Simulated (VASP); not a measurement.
# SrTiO3 (I4/mcm) in VASP: single point with PBEsol

Aim: the single point of SrTiO3 with PBEsol.

Program: VASP 6.6.1. These are calculated values, not measurements. Logs are shortened: lines on timing, memory, paths and dates and some standing lists are left out, and cuts for length are marked.

## 1. The cell of the first run

Symmetry: I4/mcm, No. 140, tetragonal system. Conventional cell: a = 5.511 Å, b = 5.511 Å, c = 7.796 Å, α = 90.00°, β = 90.00°, γ = 90.00°. Within 3.6 Å of Sr (site symmetry -42m) lie 12 O at 2.73 to 2.78 Å and 8 Ti at 3.38 Å. Within 2.6 Å of Ti (site symmetry 4/m) lie 6 O at 1.95 Å. Within 2.6 Å of O (site symmetry 422) lie 2 Ti at 1.95 Å. O (site symmetry m2m) has 2 Ti at 1.95 Å within 2.6 Å.

## 2. Single point, PBEsol

The input, INCAR:

```
  PREC = Accurate
  ENCUT = 520
  EDIFF = 1E-7
  ISMEAR = 0
  SIGMA = 0.01
  LREAL = F
  LASPH = T
  NELM = 80
  ALGO = Normal
  ISIF = 2
  LWAVE = F
  LCHARG = F
  GGA = PS
  NBANDS = 51
  LUSENCCL = F
```

The input, KPOINTS:

```
Automatic mesh
0
Gamma
  4 4 4
```

The input, POSCAR:

```
SrTiO3
1.0
   -2.7555000000      2.7555000000      3.8980000000
    2.7555000000     -2.7555000000      3.8980000000
    2.7555000000      2.7555000000     -3.8980000000
Sr Ti O
2 2 6
Direct
    0.7500000000      0.2500000000      0.5000000000
    0.2500000000      0.7500000000      0.5000000000
    0.0000000000      0.0000000000      0.0000000000
    0.5000000000      0.5000000000      0.0000000000
    0.2500000000      0.2500000000      0.0000000000
    0.7500000000      0.7500000000      0.0000000000
    0.7451000000      0.2451000000      0.9902000000
    0.2451000000      0.2549000000      0.5000000000
    0.2549000000      0.7549000000      0.0098000000
    0.7549000000      0.7451000000      0.5000000000
```

Potentials or basis: VASP PAW PBE potentials, release 64 (Sr_sv, Ti_sv, O).

Command:

```bash
$ cat potpaw_PBE.64/Sr_sv/POTCAR potpaw_PBE.64/Ti_sv/POTCAR potpaw_PBE.64/O/POTCAR > POTCAR
$ mpirun -np 1 vasp_std > vasp.out
```

OUTCAR:

```text
PREC = Accurate
   ENCUT = 520
   EDIFF = 1E-7
   ISMEAR = 0
   LREAL = F
   LASPH = T
   NELM = 80
   ISIF = 2
   GGA = PS

 ion  position               nearest neighbor table
   1  0.750  0.250  0.500-   8 2.73   9 2.73  10 2.73   7 2.73   5 2.76   6 2.76   6 2.76   5 2.76
                             7 2.78   9 2.78   8 2.78  10 2.78   4 3.38   3 3.38   4 3.38   4 3.38
   2  0.250  0.750  0.500-   7 2.73   8 2.73  10 2.73   9 2.73   5 2.76   6 2.76   5 2.76   6 2.76
                             9 2.78   8 2.78  10 2.78   7 2.78   4 3.38   3 3.38   4 3.38   3 3.38
   3  0.000  0.000  0.000-   7 1.95   8 1.95   9 1.95  10 1.95   5 1.95   6 1.95   1 3.38   2 3.38
                             1 3.38   1 3.38   2 3.38   2 3.38   1 3.38   2 3.38
   4  0.500  0.500  0.000-   7 1.95   9 1.95  10 1.95   8 1.95   5 1.95   6 1.95   1 3.38   2 3.38
                             2 3.38   1 3.38   2 3.38   1 3.38   2 3.38   1 3.38
   5  0.250  0.250  0.000-   3 1.95   4 1.95   1 2.76   2 2.76   2 2.76   1 2.76
   6  0.750  0.750  0.000-   3 1.95   4 1.95   1 2.76   2 2.76   1 2.76   2 2.76
   7  0.745  0.245  0.990-   3 1.95   4 1.95   2 2.73   1 2.73   1 2.78   2 2.78
   8  0.245  0.255  0.500-   4 1.95   3 1.95   1 2.73   2 2.73   1 2.78   2 2.78
   9  0.255  0.755  0.010-   3 1.95   4 1.95   1 2.73   2 2.73   2 2.78   1 2.78
  10  0.755  0.745  0.500-   3 1.95   4 1.95   1 2.73   2 2.73   1 2.78   2 2.78

  LATTYP: Found a body centered tetragonal cell.
 ALAT       =     5.5110000000
 C/A-ratio  =     1.4146252949

  Lattice vectors:

 A1 = (  -2.7555000000,   2.7555000000,   3.8980000000)
 A2 = (   2.7555000000,  -2.7555000000,   3.8980000000)
 A3 = (   2.7555000000,   2.7555000000,  -3.8980000000)

Analysis of symmetry for initial positions (statically):
=====================================================================
 Subroutine PRICEL returns:
 Original cell was already a primitive cell.

 Routine SETGRP: Setting up the symmetry group for a
 body centered tetragonal supercell.

 Subroutine GETGRP returns: Found 16 space group operations
 (whereof  8 operations were pure point group operations)
 out of a pool of 16 trial point group operations.

The static configuration has the point symmetry C_4h.
 The point group associated with its full space group is D_4h.

Analysis of symmetry for dynamics (positions and initial velocities):
=====================================================================
 Subroutine PRICEL returns:
 Original cell was already a primitive cell.

 Routine SETGRP: Setting up the symmetry group for a
 body centered tetragonal supercell.

 Subroutine GETGRP returns: Found 16 space group operations
 (whereof  8 operations were pure point group operations)
[... 121 lines left out ...]
   EFERMI =   0.00;   METHOD = LEGACY
   ISMEAR =     0;   SIGMA  =   0.01  broadening in eV -4-tet -1-fermi 0-gaus
   EFERMI_NEDOS =   21; number of points for ismear=-14 and -15
   IALGO  =     38    algorithm
   IMIX   =      4    mixing-type and parameters
     AMIX     =   0.40;   BMIX     =  1.00
     AMIX_MAG =   1.60;   BMIX_MAG =  1.00
  volume/ion in A,a.u.               =      11.84        79.89
  Fermi-wavevector in a.u.,A,eV,Ry     =   1.436605  2.714789 28.080152  2.063833
  Thomas-Fermi vector in A             =   2.555774
   LORBIT       =      0    0 simple, 1 ext, 2 COOP (PROOUT), +10 PAW based schemes
   GGA     = PS    functional components
   LHFCALC =     F    Hartree Fock is set to
   AEXX    =    0.0000 exact exchange contribution
   IVDW    =     0    specifies the selected vdW correction
   LEPSILON=     F    determine dielectric tensor
   LRPA    =     F    only Hartree local field effects (RPA)
 non-spin polarized calculation
 Gauss-broadening in eV      SIGMA  =   0.01
  energy-cutoff  :      520.00
  volume of cell :      118.39
 maximum number of plane-waves:      3250
 NGX is ok and might be reduce to    42
   NGX = 21   NGY = 21   NGZ = 21

 number of electron      80.0000002 magnetization

 Free energy of the ion-electron system (eV)
  ---------------------------------------------------
  ext. energy  EPLUGINS =         0.00000000
  ---------------------------------------------------
  free energy    TOTEN  =       -84.03050084 eV

  energy without entropy =      -84.03050084  energy(sigma->0) =      -84.03050084

 E-fermi :   4.1146     XC(G=0): -11.5715

 val. band max:        4.0704852735   @ k =   0.0000   0.0000   0.0000
 cond. band min:       5.8841047614   @ k =   0.0000   0.0000   0.0000
 fundamental gap:      1.8136194879
 Fermi energy:         4.1145629467

 k-point     1 :       0.0000    0.0000    0.0000
  band No.  band energies     occupation
      1     -52.1073      2.00000
      2     -52.1024      2.00000
      3     -28.5490      2.00000
      4     -28.5416      2.00000
      5     -28.5416      2.00000
      6     -28.5416      2.00000
[... 691 lines left out ...]
     50      11.3171      0.00000
     51      11.4293      0.00000

------------------------ aborting loop because EDIFF is reached ----------------------------------------

  FORCE on cell =-STRESS in cart. coord.  units (eV):
  Direction    XX          YY          ZZ          XY          YZ          ZX
  --------------------------------------------------------------------------------------
  -------------------------------------------------------------------------------------
  Total       -0.1457754     -0.1457754     -0.1549079      0.0000000     -0.0000000      0.0000000
  in kB       -1.9728412     -1.9728412     -2.0964351      0.0000000     -0.0000000      0.0000000
  external PRESSURE =      -2.0140391 kB  Pullay stress =       0.0000000 kB

 VOLUME and BASIS-vectors are now :
 -----------------------------------------------------------------------------
  energy-cutoff  :      520.00
  volume of cell :      118.39
      direct lattice vectors                 reciprocal lattice vectors
    -2.755500000  2.755500000  3.898000000     0.000000000  0.181455271  0.128270908
     2.755500000 -2.755500000  3.898000000     0.181455271  0.000000000  0.128270908
     2.755500000  2.755500000 -3.898000000     0.181455271  0.181455271  0.000000000

 POSITION                                       TOTAL-FORCE (eV/Angst)
 -----------------------------------------------------------------------------------
     -0.00000      2.75550      1.94900        -0.000000     -0.000000      0.000000
      2.75550     -0.00000      1.94900         0.000000     -0.000000     -0.000000
      0.00000      0.00000      0.00000         0.000000      0.000000      0.000000
      0.00000      0.00000      3.89800        -0.000000      0.000000      0.000000
      0.00000      0.00000      1.94900         0.000000      0.000000      0.000000
      0.00000      0.00000      5.84700        -0.000000     -0.000000      0.000000
      1.35075      4.10625      0.00000        -0.009439     -0.009439     -0.000000
      1.40475      1.35075      0.00000         0.009439     -0.009439      0.000000
      1.40475     -1.35075      3.89800         0.009439      0.009439      0.000000
      1.35075      1.40475      3.89800        -0.009439      0.009439      0.000000
 -----------------------------------------------------------------------------------
    total drift:                               -0.000000      0.000000      0.000000

  FREE ENERGIE OF THE ION-ELECTRON SYSTEM (eV)
  ---------------------------------------------------
  free  energy   TOTEN  =       -84.0305008408 eV

  energy  without entropy=      -84.0305008408  energy(sigma->0) =      -84.03050084
```

stdout:

```text
Offloading initialized ...    1 GPUs detected
 POSCAR found type information on POSCAR SrTiO
 POSCAR found :  3 types and      10 ions
 scaLAPACK will be used selectively (only on CPU)
 -----------------------------------------------------------------------------
|                                                                             |
|                                                                             |
|     You enforced a specific xc type in the INCAR file but a different       |
|     I HOPE YOU KNOW WHAT YOU ARE DOING!                                     |
|                                                                             |
 -----------------------------------------------------------------------------

 LDA part: xc-table for (Slater+PW92), standard interpolation
 POSCAR, INCAR and KPOINTS ok, starting setup
 FFT: planning ... GRIDC
 FFT: planning ... GRID_SOFT
 FFT: planning ... GRID
 WAVECAR not read
 entering main loop
```

It used 56 s of CPU time on 1 × NVIDIA H100 80GB with 1 thread of AMD EPYC 7R13 Processor (Zen 3), on a shared host.

What came out:

```yaml
Free_energy: -84.0305 eV
Pressure: -0.2 GPa
Largest_force: 0.013 eV/Å
Band_gap_on_the_k_mesh: 1.81 eV
```

Forces on the atoms (eV/Å):
```
Sr   0.000  0.000  0.000
Sr   0.000  0.000  0.000
Ti   0.000  0.000  0.000
Ti   0.000  0.000  0.000
O    0.000  0.000  0.000
O    0.000  0.000  0.000
O   -0.009 -0.009  0.000
O    0.009 -0.009  0.000
O    0.009  0.009  0.000
O   -0.009  0.009  0.000
```

Caveat: the PAW data sets were made with another functional, which shifts forces and pressure a little. A k mesh can miss the band edges.
